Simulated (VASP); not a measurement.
# ScPt (Pm-3m) in VASP: single point with PBEsol

Aim: the single point of ScPt with PBEsol.

All numbers are computed with VASP 6.6.1; they aren't measurements. Logs are shortened: lines on timing, memory, paths and dates and some standing lists are left out, and cuts for length are marked.

### 1 The cell of the first run

The structure is cubic, space group Pm-3m (No. 221). The conventional cell has a = 3.289 Å, b = 3.289 Å, c = 3.289 Å, α = 90.00°, β = 90.00°, γ = 90.00°. Sc (site symmetry m-3m) has 8 Pt at 2.85 Å and 6 Sc at 3.29 Å within 3.8 Å. Pt (site symmetry m-3m) has 8 Sc at 2.85 Å and 6 Pt at 3.29 Å within 3.8 Å.

### 2 Single point, PBEsol

File INCAR:

```
SYSTEM = ScPt
PREC = Accurate ; ENCUT = 500
EDIFF = 1E-6 ; ISMEAR = 0
SIGMA = 0.1 ; LREAL = .FALSE.
LASPH = .TRUE. ; NELM = 120
ALGO = Normal ; ISIF = 2
LWAVE = .FALSE. ; LCHARG = .FALSE.
GGA = PS ; NBANDS = 18
GGA_COMPAT = .FALSE.
```

File KPOINTS:

```
regular mesh
0
G
  6 6 6
  0 0 0
```

File POSCAR:

```
ScPt
1.0
    3.2894328500      0.0000000000      0.0000000000
    0.0000000000      3.2894328500      0.0000000000
    0.0000000000      0.0000000000      3.2894328500
Sc Pt
1 1
Direct
    0.5000000000      0.5000000000      0.5000000000
    0.0000000000      0.0000000000      0.0000000000
```

Potentials or basis: VASP PAW PBE potentials, release 64 (Sc_sv, Pt).

Run with:

```sh
$ cat potpaw_PBE.64/Sc_sv/POTCAR potpaw_PBE.64/Pt/POTCAR > POTCAR
$ mpirun -np 1 vasp_std > vasp.out
```

OUTCAR:

```text
SYSTEM = ScPt
   PREC = Accurate
   ENCUT = 500
   EDIFF = 1E-6
   ISMEAR = 0
   LREAL = .FALSE.
   LASPH = .TRUE.
   NELM = 120
   ISIF = 2
   GGA = PS

 ion  position               nearest neighbor table
   1  0.500  0.500  0.500-   2 2.85   2 2.85   2 2.85   2 2.85   2 2.85   2 2.85   2 2.85   2 2.85

   2  0.000  0.000  0.000-   1 2.85   1 2.85   1 2.85   1 2.85   1 2.85   1 2.85   1 2.85   1 2.85

  LATTYP: Found a simple cubic cell.
 ALAT       =     3.2894328500

  Lattice vectors:

 A1 = (   3.2894328500,   0.0000000000,   0.0000000000)
 A2 = (   0.0000000000,   3.2894328500,   0.0000000000)
 A3 = (   0.0000000000,   0.0000000000,   3.2894328500)

Analysis of symmetry for initial positions (statically):
=====================================================================
 Subroutine PRICEL returns:
 Original cell was already a primitive cell.

 Routine SETGRP: Setting up the symmetry group for a
 simple cubic supercell.

 Subroutine GETGRP returns: Found 48 space group operations
 (whereof 48 operations were pure point group operations)
 out of a pool of 48 trial point group operations.

The static configuration has the point symmetry O_h .

Analysis of symmetry for dynamics (positions and initial velocities):
=====================================================================
 Subroutine PRICEL returns:
 Original cell was already a primitive cell.

 Routine SETGRP: Setting up the symmetry group for a
 simple cubic supercell.

 Subroutine GETGRP returns: Found 48 space group operations
 (whereof 48 operations were pure point group operations)
 out of a pool of 48 trial point group operations.

The dynamic configuration has the point symmetry O_h .

 Subroutine INISYM returns: Found 48 space group operations
 (whereof 48 operations are pure point group operations),
 and found     1 'primitive' translations

----------------------------------------------------------------------------------------

                                     Primitive cell

  volume of cell :      35.5929

  direct lattice vectors                    reciprocal lattice vectors
     3.289432850  0.000000000  0.000000000     0.304003774  0.000000000  0.000000000
     0.000000000  3.289432850  0.000000000     0.000000000  0.304003774  0.000000000
     0.000000000  0.000000000  3.289432850     0.000000000  0.000000000  0.304003774

  length of vectors
     3.289432850  3.289432850  3.289432850     0.304003774  0.304003774  0.304003774

[... 74 lines left out ...]
   NELM   =    120;   NELMIN=  2; NELMDL= -5     # of ELM steps
   EDIFF  = 0.1E-05   stopping-criterion for ELM
   LREAL  =      F    real-space projection
   EDIFFG = 0.1E-04   stopping-criterion for IOM
   NSW    =      0    number of steps for IOM
   IBRION =     -1    ionic relax: 0-MD 1-quasi-New 2-CG
   NFREE  =      0    steps in history (QN), initial steepest desc. (CG)
   ISIF   =      2    stress and relaxation
   ISYM   =      2    0-nonsym 1-usesym 2-fastsym
   POTIM  = 0.5000    time-step for ionic-motion
   TEBEG  =    0.0;   TEEND  =   0.0 temperature during run
   PSTRESS=    0.0 pullay stress
   NELECT =      21.0000    total number of electrons
   NUPDOWN=      -1.0000    fix difference up-down
   EMIN   =  10.00;   EMAX   =-10.00  energy-range for DOS
   EFERMI =   0.00;   METHOD = LEGACY
   ISMEAR =     0;   SIGMA  =   0.10  broadening in eV -4-tet -1-fermi 0-gaus
   EFERMI_NEDOS =   21; number of points for ismear=-14 and -15
   IALGO  =     38    algorithm
   IMIX   =      4    mixing-type and parameters
     AMIX     =   0.40;   BMIX     =  1.00
     AMIX_MAG =   1.60;   BMIX_MAG =  1.00
  volume/ion in A,a.u.               =      17.80       120.10
  Fermi-wavevector in a.u.,A,eV,Ry     =   1.373073  2.594731 25.651458  1.885329
  Thomas-Fermi vector in A             =   2.498623
   LORBIT       =      0    0 simple, 1 ext, 2 COOP (PROOUT), +10 PAW based schemes
   GGA     = PS    functional components
   LHFCALC =     F    Hartree Fock is set to
   AEXX    =    0.0000 exact exchange contribution
   IVDW    =     0    specifies the selected vdW correction
   LEPSILON=     F    determine dielectric tensor
   LRPA    =     F    only Hartree local field effects (RPA)
 non-spin polarized calculation
 Gauss-broadening in eV      SIGMA  =   0.10
  energy-cutoff  :      500.00
  volume of cell :       35.59
 maximum number of plane-waves:       922
 NGX is ok and might be reduce to    24
   NGX = 11   NGY = 11   NGZ = 11

 number of electron      20.9999993 magnetization

 Free energy of the ion-electron system (eV)
  ---------------------------------------------------
  ext. energy  EPLUGINS =         0.00000000
  ---------------------------------------------------
  free energy    TOTEN  =       -16.05649382 eV

  energy without entropy =      -16.05275702  energy(sigma->0) =      -16.05462542

 E-fermi :   7.8824     XC(G=0): -12.0235

 val. band max:        7.5947195908   @ k =   0.5000   0.0000   0.0000
 cond. band min:       7.9373944303   @ k =   0.5000   0.3333   0.3333
 fundamental gap:      0.3426748395
 Fermi energy:         7.8824041908

 k-point     1 :       0.0000    0.0000    0.0000
  band No.  band energies     occupation
      1     -41.9817      2.00000
      2     -20.5992      2.00000
      3     -20.5992      2.00000
      4     -20.5992      2.00000
      5      -0.3564      2.00000
      6       2.5626      2.00000
[... 397 lines left out ...]
      5       3.4193      2.00000
      6       3.4193      2.00000
[... 10 lines left out ...]
     17      16.4586      0.00000
     18      16.4597      0.00000

------------------------ aborting loop because EDIFF is reached ----------------------------------------

  FORCE on cell =-STRESS in cart. coord.  units (eV):
  Direction    XX          YY          ZZ          XY          YZ          ZX
  --------------------------------------------------------------------------------------
  -------------------------------------------------------------------------------------
  Total       -0.9998932     -0.9998932     -0.9998932      0.0000000      0.0000000     -0.0000000
  in kB      -45.0091832    -45.0091832    -45.0091832      0.0000000      0.0000000     -0.0000000
  external PRESSURE =     -45.0091832 kB  Pullay stress =       0.0000000 kB

 VOLUME and BASIS-vectors are now :
 -----------------------------------------------------------------------------
  energy-cutoff  :      500.00
  volume of cell :       35.59
      direct lattice vectors                 reciprocal lattice vectors
     3.289432850  0.000000000  0.000000000     0.304003774  0.000000000  0.000000000
     0.000000000  3.289432850  0.000000000     0.000000000  0.304003774  0.000000000
     0.000000000  0.000000000  3.289432850     0.000000000  0.000000000  0.304003774

 POSITION                                       TOTAL-FORCE (eV/Angst)
 -----------------------------------------------------------------------------------
      1.64472      1.64472      1.64472         0.000000      0.000000      0.000000
      0.00000      0.00000      0.00000         0.000000      0.000000      0.000000
 -----------------------------------------------------------------------------------
    total drift:                                0.000000      0.000000     -0.000000

  FREE ENERGIE OF THE ION-ELECTRON SYSTEM (eV)
  ---------------------------------------------------
  free  energy   TOTEN  =       -16.0564938155 eV

  energy  without entropy=      -16.0527570171  energy(sigma->0) =      -16.05462542
```

OSZICAR:

```text
N       E                     dE             d eps       ncg     rms          rms(c)
DAV:   1     0.182284739116E+03    0.18228E+03   -0.10305E+04   752   0.115E+03
DAV:   2    -0.859305236410E+01   -0.19088E+03   -0.18417E+03   744   0.356E+02
DAV:   3    -0.173513770909E+02   -0.87583E+01   -0.79629E+01   934   0.807E+01
DAV:   4    -0.175622339156E+02   -0.21086E+00   -0.21005E+00  1012   0.118E+01
DAV:   5    -0.175642178060E+02   -0.19839E-02   -0.19836E-02   908   0.979E-01    0.975E+00
DAV:   6    -0.162932763345E+02    0.12709E+01   -0.18104E+00  1000   0.183E+01    0.385E+00
DAV:   7    -0.160753649529E+02    0.21791E+00   -0.75708E-01  1040   0.779E+00    0.957E-01
DAV:   8    -0.160614751385E+02    0.13890E-01   -0.49377E-02  1100   0.178E+00    0.569E-01
DAV:   9    -0.160573424351E+02    0.41327E-02   -0.17854E-02   886   0.195E+00    0.241E-01
DAV:  10    -0.160565309716E+02    0.81146E-03   -0.43796E-03   944   0.897E-01    0.538E-02
DAV:  11    -0.160565010707E+02    0.29901E-04   -0.12313E-04  1078   0.132E-01    0.156E-02
DAV:  12    -0.160564936401E+02    0.74306E-05   -0.25754E-05  1074   0.584E-02    0.313E-03
DAV:  13    -0.160564938155E+02   -0.17543E-06   -0.63372E-07   448   0.995E-03
   1 F= -.16056494E+02 E0= -.16054625E+02  d E =-.373680E-02
```

It took 7.2 s on 1 thread of Intel Xeon 8481C, shared host; peak memory 0.14 GiB.

Results:

| Item | Value |
| --- | --- |
| Free energy | -16.0565 eV |
| Pressure | -4.5 GPa |
| Band gap on the k mesh | zero (an odd number of electrons rules out a gap without spin polarisation) |

Caveat: the cell stands under tension; the PAW data sets were made with another functional, which shifts forces and pressure a little; spin-orbit coupling is left out, which moves the levels of the heavy elements.

The gap in the log of VASP goes by the Fermi energy; the results here count the filled bands.